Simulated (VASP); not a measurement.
# ScCu (Pm-3m) in VASP: a series of runs

Runs on ScCu. Level: PBEsol. Tasks: single point.

All numbers are computed with VASP 6.6.1; they aren't measurements. Logs are shortened: lines on timing, memory, paths and dates and some standing lists are left out, and cuts for length are marked.

## Step 1: The cell of the first run

It takes space group Pm-3m (No. 221, cubic). The conventional cell has a = 2.878 Å, b = 2.878 Å, c = 2.878 Å, α = 90.00°, β = 90.00°, γ = 90.00°. Sc (site symmetry m-3m) has 8 Cu at 2.49 Å and 6 Sc at 2.88 Å within 3.3 Å. Within 3.3 Å of Cu (site symmetry m-3m) lie 8 Sc at 2.49 Å and 6 Cu at 2.88 Å.

## Step 2: Single point, PBEsol

The input, INCAR:

```
SYSTEM = ScCu
ALGO     = Normal         ! electronic algorithm
EDIFF    = 1E-6           ! SCF threshold, eV
ENCUT    = 520            ! plane-wave cutoff, eV
GGA      = PS             ! functional
ISIF     = 2              ! what is computed and relaxed
ISMEAR   = -1             ! smearing method
LASPH    = .True.         ! aspherical terms in the spheres
LCHARG   = .False.        ! write CHGCAR
LREAL    = .False.        ! projectors in reciprocal space
LWAVE    = .False.        ! write WAVECAR
NBANDS   = 18             ! bands
NELM     = 80             ! most SCF steps
PREC     = Accurate       ! precision mode
SIGMA    = 0.05           ! smearing width, eV
```

The input, KPOINTS:

```
k-points
0
Gamma
  11 11 11
  0 0 0
```

The input, POSCAR:

```
ScCu
1.0
    2.8775797818      0.0000000000      0.0000000000
    0.0000000000      2.8775797818      0.0000000000
    0.0000000000      0.0000000000      2.8775797818
Sc Cu
1 1
Direct
    0.5000000000      0.5000000000      0.5000000000
    0.0000000000      0.0000000000      0.0000000000
```

Potentials or basis: VASP PAW PBE potentials, release 64 (Sc_sv, Cu).

On the command line:

```sh
> cat potpaw_PBE.64/Sc_sv/POTCAR potpaw_PBE.64/Cu/POTCAR > POTCAR
> mpirun -np 1 vasp_std > vasp.out
```

OUTCAR:

```text
SYSTEM = ScCu
   EDIFF = 1E-6
   ENCUT = 520
   GGA = PS
   ISIF = 2
   ISMEAR = -1
   LASPH = .True.
   LREAL = .False.
   NELM = 80
   PREC = Accurate

 ion  position               nearest neighbor table
   1  0.500  0.500  0.500-   2 2.49   2 2.49   2 2.49   2 2.49   2 2.49   2 2.49   2 2.49   2 2.49

   2  0.000  0.000  0.000-   1 2.49   1 2.49   1 2.49   1 2.49   1 2.49   1 2.49   1 2.49   1 2.49

  LATTYP: Found a simple cubic cell.
 ALAT       =     2.8775797818

  Lattice vectors:

 A1 = (   2.8775797818,   0.0000000000,   0.0000000000)
 A2 = (   0.0000000000,   2.8775797818,   0.0000000000)
 A3 = (   0.0000000000,   0.0000000000,   2.8775797818)

Analysis of symmetry for initial positions (statically):
=====================================================================
 Subroutine PRICEL returns:
 Original cell was already a primitive cell.

 Routine SETGRP: Setting up the symmetry group for a
 simple cubic supercell.

 Subroutine GETGRP returns: Found 48 space group operations
 (whereof 48 operations were pure point group operations)
 out of a pool of 48 trial point group operations.

The static configuration has the point symmetry O_h .

Analysis of symmetry for dynamics (positions and initial velocities):
=====================================================================
 Subroutine PRICEL returns:
 Original cell was already a primitive cell.

 Routine SETGRP: Setting up the symmetry group for a
 simple cubic supercell.

 Subroutine GETGRP returns: Found 48 space group operations
 (whereof 48 operations were pure point group operations)
 out of a pool of 48 trial point group operations.

The dynamic configuration has the point symmetry O_h .

 Subroutine INISYM returns: Found 48 space group operations
 (whereof 48 operations are pure point group operations),
 and found     1 'primitive' translations

----------------------------------------------------------------------------------------

                                     Primitive cell

  volume of cell :      23.8277

  direct lattice vectors                    reciprocal lattice vectors
     2.877579782  0.000000000  0.000000000     0.347514257  0.000000000  0.000000000
     0.000000000  2.877579782  0.000000000     0.000000000  0.347514257  0.000000000
     0.000000000  0.000000000  2.877579782     0.000000000  0.000000000  0.347514257

  length of vectors
     2.877579782  2.877579782  2.877579782     0.347514257  0.347514257  0.347514257

  position of ions in fractional coordinates (direct lattice)
     0.500000000  0.500000000  0.500000000
     0.000000000  0.000000000  0.000000000

  ion indices of the primitive-cell ions
   primitive index   ion index
                 1           1
                 2           2

----------------------------------------------------------------------------------------

 KPOINTS: k-points

Automatic generation of k-mesh.
 Grid dimensions read from file:
 generate k-points for:   11   11   11

 Generating k-lattice:

  Cartesian coordinates                     Fractional coordinates (reciprocal lattice)
     0.031592205  0.000000000  0.000000000     0.090909091  0.000000000  0.000000000
     0.000000000  0.031592205  0.000000000     0.000000000  0.090909091  0.000000000
     0.000000000  0.000000000  0.031592205     0.000000000  0.000000000  0.090909091

  Length of vectors
     0.031592205  0.031592205  0.031592205

  Shift w.r.t. Gamma in fractional coordinates (k-lattice)
     0.000000000  0.000000000  0.000000000

 Subroutine IBZKPT returns following result:
 ===========================================

 Found     56 irreducible k-points:

 Following reciprocal coordinates:
            Coordinates               Weight
  0.000000  0.000000  0.000000      1.000000
  0.090909  0.000000  0.000000      6.000000
  0.181818  0.000000  0.000000      6.000000
  0.272727  0.000000  0.000000      6.000000
  0.363636  0.000000  0.000000      6.000000
  0.454545  0.000000  0.000000      6.000000
[... 16 lines left out ...]
  0.181818  0.090909  0.090909     24.000000
  0.272727  0.090909  0.090909     24.000000
 [... further k-points ...]
   k-points           NKPTS =     56   k-points in BZ     NKDIM =     56   number of bands    NBANDS=     18
   number of dos      NEDOS =    301   number of ions     NIONS =      2
   total plane-waves  NPLWV =  13824
   dimension x,y,z NGX =    24 NGY =   24 NGZ =   24
   dimension x,y,z NGXF=    48 NGYF=   48 NGZF=   48
   ions per type =               1   1
   NGX,Y,Z   is equivalent  to a cutoff of  13.87, 13.87, 13.87 a.u.
   NGXF,Y,Z  is equivalent  to a cutoff of  27.73, 27.73, 27.73 a.u.
 SYSTEM =  ScCu
   PREC   = accura    normal or accurate (medium, high low for compatibility)
   ISTART =      0    job   : 0-new  1-cont  2-samecut
   ICHARG =      2    charge: 1-file 2-atom 10-const
   ISPIN  =      1    spin polarized calculation?
   LNONCOLLINEAR =      F non collinear calculations
   LSORBIT =      F    spin-orbit coupling
   LASPH  =      T    aspherical Exc in radial PAW
   ENCUT  =  520.0 eV  38.22 Ry    6.18 a.u.   5.35  5.35  5.35*2*pi/ulx,y,z
   NELM   =     80;   NELMIN=  2; NELMDL= -5     # of ELM steps
   EDIFF  = 0.1E-05   stopping-criterion for ELM
   LREAL  =      F    real-space projection
   EDIFFG = 0.1E-04   stopping-criterion for IOM
   NSW    =      0    number of steps for IOM
   IBRION =     -1    ionic relax: 0-MD 1-quasi-New 2-CG
   NFREE  =      0    steps in history (QN), initial steepest desc. (CG)
   ISIF   =      2    stress and relaxation
   ISYM   =      2    0-nonsym 1-usesym 2-fastsym
   POTIM  = 0.5000    time-step for ionic-motion
   TEBEG  =    0.0;   TEEND  =   0.0 temperature during run
   PSTRESS=    0.0 pullay stress
   NELECT =      22.0000    total number of electrons
   NUPDOWN=      -1.0000    fix difference up-down
   EMIN   =  10.00;   EMAX   =-10.00  energy-range for DOS
   EFERMI =   0.00;   METHOD = LEGACY
   ISMEAR =    -1;   SIGMA  =   0.05  broadening in eV -4-tet -1-fermi 0-gaus
   EFERMI_NEDOS =   21; number of points for ismear=-14 and -15
   IALGO  =     38    algorithm
   IMIX   =      4    mixing-type and parameters
     AMIX     =   0.40;   BMIX     =  1.00
     AMIX_MAG =   1.60;   BMIX_MAG =  1.00
  volume/ion in A,a.u.               =      11.91        80.40
  Fermi-wavevector in a.u.,A,eV,Ry     =   1.594122  3.012455 34.575485  2.541226
  Thomas-Fermi vector in A             =   2.692246
   LORBIT       =      0    0 simple, 1 ext, 2 COOP (PROOUT), +10 PAW based schemes
   GGA     = PS    functional components
   LHFCALC =     F    Hartree Fock is set to
   AEXX    =    0.0000 exact exchange contribution
   IVDW    =     0    specifies the selected vdW correction
   LEPSILON=     F    determine dielectric tensor
   LRPA    =     F    only Hartree local field effects (RPA)
 non-spin polarized calculation
  energy-cutoff  :      520.00
  volume of cell :       23.83
 maximum number of plane-waves:       659
 NGX is ok and might be reduce to    24
   NGX = 11   NGY = 11   NGZ = 11

 number of electron      21.9999994 magnetization

 Free energy of the ion-electron system (eV)
  ---------------------------------------------------
  ext. energy  EPLUGINS =         0.00000000
  ---------------------------------------------------
  free energy    TOTEN  =       -10.04302640 eV

  energy without entropy =      -10.03248711  energy(sigma->0) =      -10.03775675

 E-fermi :   9.0970     XC(G=0): -13.2078

 val. band max:        9.0828207306   @ k =   0.4545   0.0909   0.0000
 cond. band min:       9.1406530922   @ k =   0.2727   0.2727   0.0909
 fundamental gap:      0.0578323615
 Fermi energy:         9.0970159545

 k-point     1 :       0.0000    0.0000    0.0000
  band No.  band energies     occupation
      1     -39.5654      2.00000
      2     -18.0285      2.00000
      3     -18.0285      2.00000
      4     -18.0285      2.00000
      5       0.4880      2.00000
      6       3.2867      2.00000
[... 10 lines left out ...]
     17      18.2001      0.00000
     18      18.2001      0.00000

 k-point     2 :       0.0909    0.0000    0.0000
  band No.  band energies     occupation
      1     -39.5570      2.00000
      2     -18.0996      2.00000
      3     -18.0234      2.00000
      4     -18.0234      2.00000
      5       0.6829      2.00000
      6       3.3399      2.00000
[... 10 lines left out ...]
     17      18.7512      0.00000
     18      18.7512      0.00000

 k-point     3 :       0.1818    0.0000    0.0000
  band No.  band energies     occupation
      1     -39.5342      2.00000
      2     -18.2865      2.00000
      3     -18.0097      2.00000
      4     -18.0097      2.00000
      5       1.2412      2.00000
      6       3.4884      2.00000
[... 10 lines left out ...]
     17      20.0305      0.00000
     18      20.0305      0.00000

 k-point     4 :       0.2727    0.0000    0.0000
  band No.  band energies     occupation
      1     -39.5042      2.00000
      2     -18.5235      2.00000
      3     -17.9916      2.00000
      4     -17.9916      2.00000
      5       2.0875      2.00000
      6       3.6975      2.00000
[... 375 lines left out ...]
      4     -18.0801      2.00000
      5       1.0564      2.00000
      6       3.4849      2.00000
[... 10 lines left out ...]
     17      18.3373      0.00000
     18      18.8871      0.00000

 k-point    23 :       0.1818    0.0909    0.0909
  band No.  band energies     occupation
      1     -39.5179      2.00000
      2     -18.2729      2.00000
      3     -18.0767      2.00000
      4     -18.0656      2.00000
      5       1.5810      2.00000
      6       3.6114      2.00000
[... 10 lines left out ...]
     17      19.5221      0.00000
     18      19.7078      0.00000

 k-point    24 :       0.2727    0.0909    0.0909
  band No.  band energies     occupation
      1     -39.4884      2.00000
      2     -18.5048      2.00000
      3     -18.0548      2.00000
      4     -18.0466      2.00000
      5       2.3605      2.00000
      6       3.7877      2.00000
[... 10 lines left out ...]
     17      20.8124      0.00000
     18      20.8781      0.00000

 [... further k-points ...]

------------------------ aborting loop because EDIFF is reached ----------------------------------------

  FORCE on cell =-STRESS in cart. coord.  units (eV):
  Direction    XX          YY          ZZ          XY          YZ          ZX
  --------------------------------------------------------------------------------------
  -------------------------------------------------------------------------------------
  Total        9.3820509      9.3820509      9.3820509     -0.0000000      0.0000000     -0.0000000
  in kB      630.8502042    630.8502042    630.8502042     -0.0000000      0.0000000     -0.0000000
  external PRESSURE =     630.8502042 kB  Pullay stress =       0.0000000 kB

 VOLUME and BASIS-vectors are now :
 -----------------------------------------------------------------------------
  energy-cutoff  :      520.00
  volume of cell :       23.83
      direct lattice vectors                 reciprocal lattice vectors
     2.877579782  0.000000000  0.000000000     0.347514257  0.000000000  0.000000000
     0.000000000  2.877579782  0.000000000     0.000000000  0.347514257  0.000000000
     0.000000000  0.000000000  2.877579782     0.000000000  0.000000000  0.347514257

 POSITION                                       TOTAL-FORCE (eV/Angst)
 -----------------------------------------------------------------------------------
      1.43879      1.43879      1.43879         0.000000      0.000000      0.000000
      0.00000      0.00000      0.00000         0.000000      0.000000      0.000000
 -----------------------------------------------------------------------------------
    total drift:                                0.000000      0.000000     -0.000000

  FREE ENERGIE OF THE ION-ELECTRON SYSTEM (eV)
  ---------------------------------------------------
  free  energy   TOTEN  =       -10.0430263969 eV

  energy  without entropy=      -10.0324871103  energy(sigma->0) =      -10.03775675
```

Wall time 11 s (1 thread of Intel Xeon 6975P-C (Granite Rapids), shared host); peak memory 0.15 GiB.

Results:

| Quantity | Value |
| --- | --- |
| Free energy | -10.0430 eV |
| Pressure | 63.1 GPa |
| Band gap on the k mesh | zero (bands 11 and 12 overlap by 3.06 eV) |

Caveat: the cell stands under pressure; the PAW data sets were made with another functional, which shifts forces and pressure a little.

(Part 1 of 2 ends here.)

The gap in the log of VASP goes by the Fermi energy; the results here count the filled bands.